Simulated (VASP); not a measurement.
# NbPd3 (I4/mmm) in VASP: a series of runs

NbPd3 is run at these levels: r2SCAN; tasks: single point, relaxation of cell and atoms.

Program: VASP 6.6.1. These are calculated values, not measurements. Logs are shortened: lines on timing, memory, paths and dates and some standing lists are left out, and cuts for length are marked.

## Step 1: The cell of the first run

Symmetry: I4/mmm, No. 139, tetragonal system. Conventional cell: a = 3.954 Å, b = 3.954 Å, c = 8.138 Å, α = 90.00°, β = 90.00°, γ = 90.00°. Within 3.7 Å of Nb (site symmetry 4/mmm) lie 12 Pd at 2.80 to 2.84 Å. Pd (site symmetry -4m2) has 8 Pd at 2.80 to 2.84 Å and 4 Nb at 2.84 Å within 3.7 Å. Pd (site symmetry 4/mmm) has 4 Nb at 2.80 Å and 8 Pd at 2.84 Å within 3.7 Å.

## Step 2: Single point, r2SCAN

The input, POSCAR:

```
NbPd3
1.0
   -1.9772223300      1.9772223300      4.0692065400
    1.9772223300     -1.9772223300      4.0692065400
    1.9772223300      1.9772223300     -4.0692065400
Nb Pd
1 3
Direct
    0.0000000000      0.0000000000      0.0000000000
    0.7500000000      0.2500000000      0.5000000000
    0.2500000000      0.7500000000      0.5000000000
    0.5000000000      0.5000000000      0.0000000000
```

The input, INCAR.step1:

```
PREC = Accurate
ENCUT = 520
ISMEAR = -1
SIGMA = 0.1
LREAL = False
LASPH = True
NELM = 80
NBANDS = 30
GGA = PE
ALGO = Normal
EDIFF = 1E-4
LWAVE = True
LCHARG = False
```

The input, INCAR.step2:

```
PREC = Accurate
ENCUT = 520
EDIFF = 1E-7
ISMEAR = -1
SIGMA = 0.1
LREAL = False
LASPH = True
NELM = 80
ALGO = Normal
ISIF = 2
LWAVE = False
LCHARG = False
METAGGA = R2SCAN
LMIXTAU = True
NBANDS = 30
ISTART = 1
```

The input, KPOINTS:

```
regular mesh
0
Gamma
  11 11 11
```

Potentials or basis: VASP PAW PBE potentials, release 64 (Nb_sv, Pd).

Launch:

```sh
> cat potpaw_PBE.64/Nb_sv/POTCAR potpaw_PBE.64/Pd/POTCAR > POTCAR
> cp INCAR.step1 INCAR
> mpirun -np 1 vasp_std > vasp.out
> cp INCAR.step2 INCAR
> mpirun -np 1 vasp_std > vasp.out
```

OUTCAR:

```text
PREC = Accurate
   ENCUT = 520
   EDIFF = 1E-7
   ISMEAR = -1
   LREAL = False
   LASPH = True
   NELM = 80
   ISIF = 2
   METAGGA = R2SCAN
   ISTART = 1

 ion  position               nearest neighbor table
   1  0.000  0.000  0.000-   4 2.80   4 2.80   4 2.80   4 2.80   3 2.84   2 2.84   3 2.84   3 2.84
                             2 2.84   2 2.84   3 2.84   2 2.84
   2  0.750  0.250  0.500-   3 2.80   3 2.80   3 2.80   3 2.80   4 2.84   1 2.84   4 2.84   1 2.84
                             4 2.84   4 2.84   1 2.84   1 2.84
   3  0.250  0.750  0.500-   2 2.80   2 2.80   2 2.80   2 2.80   4 2.84   1 2.84   4 2.84   4 2.84
                             1 2.84   1 2.84   4 2.84   1 2.84
   4  0.500  0.500  0.000-   1 2.80   1 2.80   1 2.80   1 2.80   3 2.84   2 2.84   3 2.84   2 2.84
                             3 2.84   3 2.84   2 2.84   2 2.84

  LATTYP: Found a body centered tetragonal cell.
 ALAT       =     3.9544446600
 C/A-ratio  =     2.0580419704

  Lattice vectors:

 A1 = (  -1.9772223300,   1.9772223300,   4.0692065400)
 A2 = (   1.9772223300,  -1.9772223300,   4.0692065400)
 A3 = (   1.9772223300,   1.9772223300,  -4.0692065400)

Analysis of symmetry for initial positions (statically):
=====================================================================
 Subroutine PRICEL returns:
 Original cell was already a primitive cell.

 Routine SETGRP: Setting up the symmetry group for a
 body centered tetragonal supercell.

 Subroutine GETGRP returns: Found 16 space group operations
 (whereof 16 operations were pure point group operations)
 out of a pool of 16 trial point group operations.

The static configuration has the point symmetry D_4h.

Analysis of symmetry for dynamics (positions and initial velocities):
=====================================================================
 Subroutine PRICEL returns:
 Original cell was already a primitive cell.

 Routine SETGRP: Setting up the symmetry group for a
 body centered tetragonal supercell.

 Subroutine GETGRP returns: Found 16 space group operations
 (whereof 16 operations were pure point group operations)
 out of a pool of 16 trial point group operations.

The dynamic configuration has the point symmetry D_4h.

 Subroutine INISYM returns: Found 16 space group operations
 (whereof 16 operations are pure point group operations),
 and found     1 'primitive' translations

----------------------------------------------------------------------------------------

                                     Primitive cell

  volume of cell :      63.6328

  direct lattice vectors                    reciprocal lattice vectors
    -1.977222330  1.977222330  4.069206540     0.000000000  0.252880009  0.122874078
     1.977222330 -1.977222330  4.069206540     0.252880009  0.000000000  0.122874078
     1.977222330  1.977222330 -4.069206540     0.252880009  0.252880009  0.000000000

  length of vectors
     4.937333101  4.937333101  4.937333101     0.281151805  0.281151805  0.357626338

  position of ions in fractional coordinates (direct lattice)
     0.000000000  0.000000000  0.000000000
     0.750000000  0.250000000  0.500000000
     0.250000000  0.750000000  0.500000000
     0.500000000  0.500000000  0.000000000

  ion indices of the primitive-cell ions
   primitive index   ion index
                 1           1
                 2           2
                 3           3
                 4           4

----------------------------------------------------------------------------------------

 KPOINTS: regular mesh

Automatic generation of k-mesh.
 Grid dimensions read from file:
 generate k-points for:   11   11   11

 Generating k-lattice:

  Cartesian coordinates                     Fractional coordinates (reciprocal lattice)
     0.000000000  0.022989092  0.011170371     0.090909091  0.000000000  0.000000000
     0.022989092  0.000000000  0.011170371     0.000000000  0.090909091  0.000000000
     0.022989092  0.022989092  0.000000000     0.000000000  0.000000000  0.090909091

  Length of vectors
     0.025559255  0.025559255  0.032511485

  Shift w.r.t. Gamma in fractional coordinates (k-lattice)
     0.000000000  0.000000000  0.000000000

 Subroutine IBZKPT returns following result:
 ===========================================

 Found    126 irreducible k-points:

 Following reciprocal coordinates:
            Coordinates               Weight
  0.000000  0.000000  0.000000      1.000000
  0.090909  0.000000 -0.000000      8.000000
  0.181818  0.000000 -0.000000      8.000000
  0.272727  0.000000 -0.000000      8.000000
  0.363636  0.000000 -0.000000      8.000000
  0.454545  0.000000 -0.000000      8.000000
[... 16 lines left out ...]
 -0.272727  0.181818  0.000000     16.000000
 -0.181818  0.181818  0.000000      4.000000
 [... further k-points ...]
   k-points           NKPTS =    126   k-points in BZ     NKDIM =    126   number of bands    NBANDS=     30
   number of dos      NEDOS =    301   number of ions     NIONS =      4
   total plane-waves  NPLWV =  64000
   dimension x,y,z NGX =    40 NGY =   40 NGZ =   40
   dimension x,y,z NGXF=    80 NGYF=   80 NGZF=   80
   ions per type =               1   3
   NGX,Y,Z   is equivalent  to a cutoff of  13.47, 13.47, 13.47 a.u.
   NGXF,Y,Z  is equivalent  to a cutoff of  26.94, 26.94, 26.94 a.u.
 SYSTEM =  unknown system
   PREC   = accura    normal or accurate (medium, high low for compatibility)
   ISTART =      1    job   : 0-new  1-cont  2-samecut
   ICHARG =      0    charge: 1-file 2-atom 10-const
   ISPIN  =      1    spin polarized calculation?
   LNONCOLLINEAR =      F non collinear calculations
   LSORBIT =      F    spin-orbit coupling
   LASPH  =      T    aspherical Exc in radial PAW
   ENCUT  =  520.0 eV  38.22 Ry    6.18 a.u.   9.18  9.18  9.18*2*pi/ulx,y,z
   NELM   =     80;   NELMIN=  2; NELMDL=  0     # of ELM steps
   EDIFF  = 0.1E-06   stopping-criterion for ELM
   LREAL  =      F    real-space projection
   EDIFFG = 0.1E-05   stopping-criterion for IOM
   NSW    =      0    number of steps for IOM
   IBRION =     -1    ionic relax: 0-MD 1-quasi-New 2-CG
   NFREE  =      0    steps in history (QN), initial steepest desc. (CG)
   ISIF   =      2    stress and relaxation
   ISYM   =      2    0-nonsym 1-usesym 2-fastsym
   POTIM  = 0.5000    time-step for ionic-motion
   TEBEG  =    0.0;   TEEND  =   0.0 temperature during run
   PSTRESS=    0.0 pullay stress
   NELECT =      43.0000    total number of electrons
   NUPDOWN=      -1.0000    fix difference up-down
   EMIN   =  10.00;   EMAX   =-10.00  energy-range for DOS
   EFERMI =   0.00;   METHOD = LEGACY
   ISMEAR =    -1;   SIGMA  =   0.10  broadening in eV -4-tet -1-fermi 0-gaus
   EFERMI_NEDOS =   21; number of points for ismear=-14 and -15
   IALGO  =     38    algorithm
   IMIX   =      4    mixing-type and parameters
     AMIX     =   0.40;   BMIX     =  1.00
     AMIX_MAG =   1.60;   BMIX_MAG =  1.00
  volume/ion in A,a.u.               =      15.91       107.35
  Fermi-wavevector in a.u.,A,eV,Ry     =   1.436605  2.714790 28.080169  2.063834
  Thomas-Fermi vector in A             =   2.555775
   LORBIT       =      0    0 simple, 1 ext, 2 COOP (PROOUT), +10 PAW based schemes
   METAGGA = R2SCAN    functional components
   LHFCALC =     F    Hartree Fock is set to
   AEXX    =    0.0000 exact exchange contribution
   IVDW    =     0    specifies the selected vdW correction
   LEPSILON=     F    determine dielectric tensor
   LRPA    =     F    only Hartree local field effects (RPA)
 non-spin polarized calculation
  energy-cutoff  :      520.00
  volume of cell :       63.63
 maximum number of plane-waves:      1744
 NGX is ok and might be reduce to    40
   NGX = 19   NGY = 19   NGZ = 19

 number of electron      43.0000005 magnetization

 Free energy of the ion-electron system (eV)
  ---------------------------------------------------
  ext. energy  EPLUGINS =         0.00000000
  ---------------------------------------------------
  free energy    TOTEN  =       -95.45287492 eV

  energy without entropy =      -95.38973500  energy(sigma->0) =      -95.42130496

 E-fermi :  10.4439     XC(G=0): -13.9361

 val. band max:       10.4358469289   @ k =  -0.2727   0.4545   0.2727
 cond. band min:      10.4461579277   @ k =  -0.2727   0.2727   0.0000
 fundamental gap:      0.0103109988
 Fermi energy:        10.4439361443

 k-point     1 :       0.0000    0.0000    0.0000
  band No.  band energies     occupation
      1     -47.3290      2.00000
      2     -22.6047      2.00000
      3     -22.6047      2.00000
      4     -22.5883      2.00000
      5       2.8053      2.00000
      6       4.5932      2.00000
[... 22 lines left out ...]
     29      19.4720      0.00000
     30      19.8474      0.00000

 k-point     2 :       0.0909    0.0000   -0.0000
  band No.  band energies     occupation
      1     -47.3288      2.00000
      2     -22.6080      2.00000
      3     -22.6050      2.00000
      4     -22.5884      2.00000
      5       2.9371      2.00000
      6       4.6754      2.00000
[... 22 lines left out ...]
     29      18.9739      0.00000
     30      20.2236      0.00000

 k-point     3 :       0.1818    0.0000   -0.0000
  band No.  band energies     occupation
      1     -47.3282      2.00000
      2     -22.6169      2.00000
      3     -22.6059      2.00000
      4     -22.5890      2.00000
      5       3.3185      2.00000
      6       4.9123      2.00000
[... 22 lines left out ...]
     29      19.1706      0.00000
     30      20.5956      0.00000

 k-point     4 :       0.2727    0.0000   -0.0000
  band No.  band energies     occupation
      1     -47.3275      2.00000
      2     -22.6285      2.00000
      3     -22.6072      2.00000
      4     -22.5896      2.00000
      5       3.9042      2.00000
      6       5.2703      2.00000
[... 616 lines left out ...]
     29      18.4929      0.00000
     30      18.8704      0.00000

 k-point    23 :      -0.2727    0.1818    0.0000
  band No.  band energies     occupation
      1     -47.3272      2.00000
      2     -22.6294      2.00000
      3     -22.6149      2.00000
      4     -22.5883      2.00000
      5       4.0773      2.00000
      6       5.2302      2.00000
[... 22 lines left out ...]
     29      18.3719      0.00000
     30      18.7770      0.00000

 k-point    24 :      -0.1818    0.1818    0.0000
  band No.  band energies     occupation
      1     -47.3277      2.00000
      2     -22.6215      2.00000
      3     -22.6126      2.00000
      4     -22.5882      2.00000
      5       3.6116      2.00000
      6       5.0107      2.00000
[... 22 lines left out ...]
     29      18.2075      0.00000
     30      18.3464      0.00000

 [... further k-points ...]

------------------------ aborting loop because EDIFF is reached ----------------------------------------

  FORCE on cell =-STRESS in cart. coord.  units (eV):
  Direction    XX          YY          ZZ          XY          YZ          ZX
  --------------------------------------------------------------------------------------
  -------------------------------------------------------------------------------------
  Total       -2.9884180     -2.9884180     -3.0494808      0.0000000     -0.0000000      0.0000000
  in kB      -75.2438820    -75.2438820    -76.7813514      0.0000000     -0.0000000      0.0000000
  external PRESSURE =     -75.7563718 kB  Pullay stress =       0.0000000 kB

 VOLUME and BASIS-vectors are now :
 -----------------------------------------------------------------------------
  energy-cutoff  :      520.00
  volume of cell :       63.63
      direct lattice vectors                 reciprocal lattice vectors
    -1.977222330  1.977222330  4.069206540     0.000000000  0.252880009  0.122874078
     1.977222330 -1.977222330  4.069206540     0.252880009  0.000000000  0.122874078
     1.977222330  1.977222330 -4.069206540     0.252880009  0.252880009  0.000000000

 POSITION                                       TOTAL-FORCE (eV/Angst)
 -----------------------------------------------------------------------------------
      0.00000      0.00000      0.00000         0.000000     -0.000000      0.000000
      0.00000      1.97722      2.03460         0.000000      0.000000     -0.000000
      1.97722      0.00000      2.03460        -0.000000     -0.000000      0.000000
      0.00000      0.00000      4.06921         0.000000     -0.000000      0.000000
 -----------------------------------------------------------------------------------
    total drift:                               -0.000000     -0.000000      0.000000

  FREE ENERGIE OF THE ION-ELECTRON SYSTEM (eV)
  ---------------------------------------------------
  free  energy   TOTEN  =       -95.4528749171 eV

  energy  without entropy=      -95.3897349999  energy(sigma->0) =      -95.42130496
```

It took 8.8 min on 1 thread of Intel Xeon 6975P-C (Granite Rapids), shared host; peak memory 0.4 GiB.

Results:

- Free energy: -95.4529 eV
- Pressure: -7.6 GPa
- Band gap on the k mesh: zero (an odd number of electrons rules out a gap without spin polarisation)

Caveat: the cell stands under tension; the PAW data sets were made with another functional, which shifts forces and pressure a little.

## Step 3: Single point, r2SCAN

This run uses another cell than the first one, of 16.21 Å³/atom.

The input, POSCAR:

```
NbPd3
1.0
   -1.9898164400      1.9898164400      4.0951257500
    1.9898164400     -1.9898164400      4.0951257500
    1.9898164400      1.9898164400     -4.0951257500
Nb Pd
1 3
Direct
    0.0000000000      0.0000000000      0.0000000000
    0.7500000000      0.2500000000      0.5000000000
    0.2500000000      0.7500000000      0.5000000000
    0.5000000000      0.5000000000      0.0000000000
```

The input, INCAR.step1:

```
SYSTEM = NbPd3
PREC = Accurate
ENCUT = 520
ISMEAR = -1
SIGMA = 0.1
LREAL = .FALSE.
LASPH = .TRUE.
NELM = 100
NBANDS = 30
GGA = PE
ALGO = Normal
EDIFF = 1E-4
LWAVE = .TRUE.
LCHARG = .FALSE.
```

The input, INCAR.step2:

```
SYSTEM = NbPd3
PREC = Accurate
ENCUT = 520
EDIFF = 1E-6
ISMEAR = -1
SIGMA = 0.1
LREAL = .FALSE.
LASPH = .TRUE.
NELM = 100
ALGO = Normal
ISIF = 2
LWAVE = .FALSE.
LCHARG = .FALSE.
METAGGA = R2SCAN
LMIXTAU = .TRUE.
NBANDS = 30
ISTART = 1
```

The input, KPOINTS:

```
Automatic mesh
0
G
  11 11 11
  0 0 0
```

Potentials or basis: VASP PAW PBE potentials, release 64 (Nb_sv, Pd).

Launch:

```sh
> cat potpaw_PBE.64/Nb_sv/POTCAR potpaw_PBE.64/Pd/POTCAR > POTCAR
> cp INCAR.step1 INCAR
> mpirun -np 1 vasp_std > vasp.out
> cp INCAR.step2 INCAR
> mpirun -np 1 vasp_std > vasp.out
```

Wall time 8.6 min (1 thread of Intel Xeon 6975P-C (Granite Rapids), shared host); peak memory 0.4 GiB.

It converged, with:

| Quantity | Value |
| --- | --- |
| Free energy | -95.3829 eV |
| Pressure | -10.8 GPa |
| Band gap on the k mesh | zero (an odd number of electrons rules out a gap without spin polarisation) |

Stress tensor (GPa, compression positive):
```
-10.76   0.00   0.00
  0.00 -10.76   0.00
  0.00   0.00 -10.88
```

Levels at points of the mesh, in eV from the Fermi level:
| k point | band 17 | band 18 | band 19 | band 20 | band 21 | band 22 | band 23 | band 24 | band 25 | band 26 |
| --- | --- | --- | --- | --- | --- | --- | --- | --- | --- | --- |
| (0.00, 0.00, 0.00) | -2.22 | -2.03 | -1.51 | -0.45 | 0.68 | 1.02 | 1.19 | 1.19 | 2.55 | 2.70 |

Caveat: the cell stands under tension; the PAW data sets were made with another functional, which shifts forces and pressure a little.

## Step 4: Relaxation of cell and atoms, r2SCAN

This run uses another cell than the first one, of 14.90 Å³/atom.

The input, POSCAR:

```
NbPd3
1.0
   -1.9350000000      1.9350000000      3.9800000000
    1.9350000000     -1.9350000000      3.9800000000
    1.9350000000      1.9350000000     -3.9800000000
Nb Pd
1 3
Direct
    0.0000000000      0.0000000000      0.0000000000
    0.7500000000      0.2500000000      0.5000000000
    0.2500000000      0.7500000000      0.5000000000
    0.5000000000      0.5000000000      0.0000000000
```

The input, INCAR.step1:

```
SYSTEM = NbPd3
PREC = Accurate ; ENCUT = 600
ISMEAR = -1 ; SIGMA = 0.1
LREAL = .FALSE. ; LASPH = .TRUE.
NELM = 60 ; GGA = PE
ALGO = Normal ; EDIFF = 1E-4
LWAVE = .TRUE. ; LCHARG = .FALSE.
```

The input, INCAR.step2:

```
SYSTEM = NbPd3
PREC = Accurate ; ENCUT = 600
EDIFF = 1E-6 ; ISMEAR = -1
SIGMA = 0.1 ; LREAL = .FALSE.
LASPH = .TRUE. ; NELM = 60
ALGO = Normal ; ISIF = 3
LWAVE = .FALSE. ; LCHARG = .FALSE.
METAGGA = R2SCAN ; LMIXTAU = .TRUE.
IBRION = 2 ; NSW = 80
EDIFFG = -0.01 ; ISTART = 1
```

The input, KPOINTS:

```
Automatic mesh
0
G
  9 9 9
  0 0 0
```

Launch:

```sh
> cat potpaw_PBE.64/Nb_sv/POTCAR potpaw_PBE.64/Pd/POTCAR > POTCAR
> cp INCAR.step1 INCAR
> mpirun -np 1 vasp_std > vasp.out
> cp INCAR.step2 INCAR
> mpirun -np 1 vasp_std > vasp.out
```

Run time: 44 min. Hardware: 1 thread of Oxide Virtual Turin-like, shared host; peak memory 0.32 GiB.

The run converged. Its results:

```
Free energy                           : -95.5048 eV
Relaxed volume                        : 15.32 Å³/atom
Relaxed cell                          : a = 4.874 Å, b = 4.874 Å, c = 4.874 Å, α = 132.76°, β = 132.76°, γ = 69.02°
Space group after relaxing (to 0.1 Å) : I4/mmm (No. 139)
Energy gained by relaxing             : 7.8 meV/atom
Ionic steps                           : 3
Pressure after relaxing               : -0.1 GPa
Band gap on the k mesh                : zero (an odd number of electrons rules out a gap without spin polarisation)
```

The path:
| step | energy change (eV) | largest force (eV/Å) | pressure (GPa) | volume (Å³) |
| --- | --- | --- | --- | --- |
| 1 | 0.0000 | 0.0000 | 6.30 | 59.61 |
| 2 | 0.0948 | 0.0000 | -10.67 | 64.80 |
| 3 | -0.0311 | 0.0000 | -0.09 | 61.27 |

Final structure:
```
CELL_PARAMETERS angstrom
-1.95283 1.95283 4.01652
1.95283 -1.95283 4.01652
1.95283 1.95283 -4.01652
ATOMIC_POSITIONS crystal
Nb 0.00000 0.00000 0.00000
Pd 0.75000 0.25000 0.50000
Pd 0.25000 0.75000 0.50000
Pd 0.50000 0.50000 0.00000
```

Levels at points of the mesh, in eV from the Fermi level:
| k point | band 18 | band 19 | band 20 | band 21 | band 22 | band 23 | band 24 | band 25 |
| --- | --- | --- | --- | --- | --- | --- | --- | --- |
| (0.00, 0.00, 0.00) | -2.17 | -1.60 | -0.44 | 0.73 | 1.12 | 1.31 | 1.31 | 2.62 |

Caveat: the PAW data sets were made with another functional, which shifts forces and pressure a little.

## Step 5: Summary

| task | cell | k mesh | cutoff (eV) | gap on the mesh (eV) | pressure (GPa) |
| --- | --- | --- | --- | --- | --- |
| single point | a = 4.937 Å, angles 132.8, 132.8, 69.0°, 4 atoms | 11 × 11 × 11 | 520 | none | -7.6 |
| single point | a = 4.969 Å, angles 132.8, 132.8, 69.0°, 4 atoms | 11 × 11 × 11 | 520 | none | -10.8 |
| relaxation of cell and atoms | relaxed from a = 4.830 Å, angles 132.8, 132.8, 69.0°, 4 atoms | 9 × 9 × 9 | 600 | none | -0.1 |

Alike in all rows: level r2SCAN; potentials or basis VASP PAW PBE potentials, release 64 (Nb_sv, Pd); no spin polarisation; smearing fermi-dirac 0.1 eV.

Caveats: the PAW data sets were made with another functional, which shifts forces and pressure a little; the cell stands under tension (at least some runs).

Total energies depend on the potentials used, so only differences within one code and one set of settings carry meaning.
